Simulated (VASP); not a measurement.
Input of a VASP 6.6.1 run:

INCAR

```
PREC     = Accurate       # precision mode
ENCUT    = 520            # plane-wave cutoff, eV
EDIFF    = 1E-6           # SCF threshold, eV
ISMEAR   = -1             # smearing method
SIGMA    = 0.05           # smearing width, eV
LREAL    = False          # projectors in reciprocal space
LASPH    = True           # aspherical terms in the spheres
NELM     = 80             # most SCF steps
ALGO     = Normal         # electronic algorithm
ISIF     = 2              # what is computed and relaxed
LWAVE    = False          # write WAVECAR
LCHARG   = True           # write CHGCAR
GGA      = B5             # functional
ALDAX    = 1.0          
AGGAX    = 1.0          
AGGAC    = 1.0          
ALDAC    = 0.0          
IVDW     = 13             # dispersion correction
VDW_S6   = 1.0          
VDW_S8   = 2.34076671   
VDW_A1   = 0.44488865   
VDW_A2   = 4.0933009    
LELF     = True           # ELF
LVHAR    = True         
NBANDS   = 16             # bands
```

KPOINTS

```
Automatic mesh
0
Gamma
  8 8 8
```

File POSCAR:

```
ZnSe
1.0
    0.0000000000      2.8436458759      2.8436458759
    2.8436458759      0.0000000000      2.8436458759
    2.8436458759      2.8436458759      0.0000000000
Se Zn
1 1
Direct
    0.7500000000      0.7500000000      0.7500000000
    0.0000000000      0.0000000000      0.0000000000
```

Potentials or basis: VASP PAW PBE potentials, release 64 (Se, Zn).

Launch:

```bash
$ cat potpaw_PBE.64/Se/POTCAR potpaw_PBE.64/Zn/POTCAR > POTCAR
$ mpirun -np 1 vasp_std > vasp.out
```

(1) Predict the dispersion energy per atom.

(2) Predict the pressure.

(3) Estimate the band gap on the k mesh.

## Answers

(1) -0.593 eV.

(2) 0.3 GPa.

(3) 1.23 eV, direct.

Caveat: the PAW data sets were made with another functional, which shifts forces and pressure a little.

**What was measured.**

“Alloy Disordering Effects on the Thermal Conductivity and Energy Gap Temperature Dependence of Cd1−xZnxSe Ternary Crystals Grown by the Bridgman Method”, 2023, pmc:10253836 reports, for a bulk crystal of ZnSe at 300 K: band gap 2.695 ± 0.003 eV (an exciton energy, a little under the gap).

A measured gap of ZnSe is 2.695 eV (an exciton energy, a little under the gap; 300 K; “Alloy Disordering Effects on the Thermal Conductivity and Energy Gap Temperature Dependence of Cd1−xZnxSe Ternary Crystals Grown by the Bridgman Method”, 2023, pmc:10253836); the calculated 1.23 eV misses it by -1.47 eV. So large a miss can be the level of theory's own, or it may mean another phase, state or a wrong row. Spin-orbit coupling on Se is left out. The value is that of BLYP+D4, without temperature or zero-point motion. Semilocal functionals fall short of measured gaps as a rule.

Timing: the BLYP+D4 single point behind this (2 atoms in its input) took 15 s of wall time on one MPI rank of Intel Xeon 6975P-C (Granite Rapids). The host was shared with other jobs, which can slow a run.
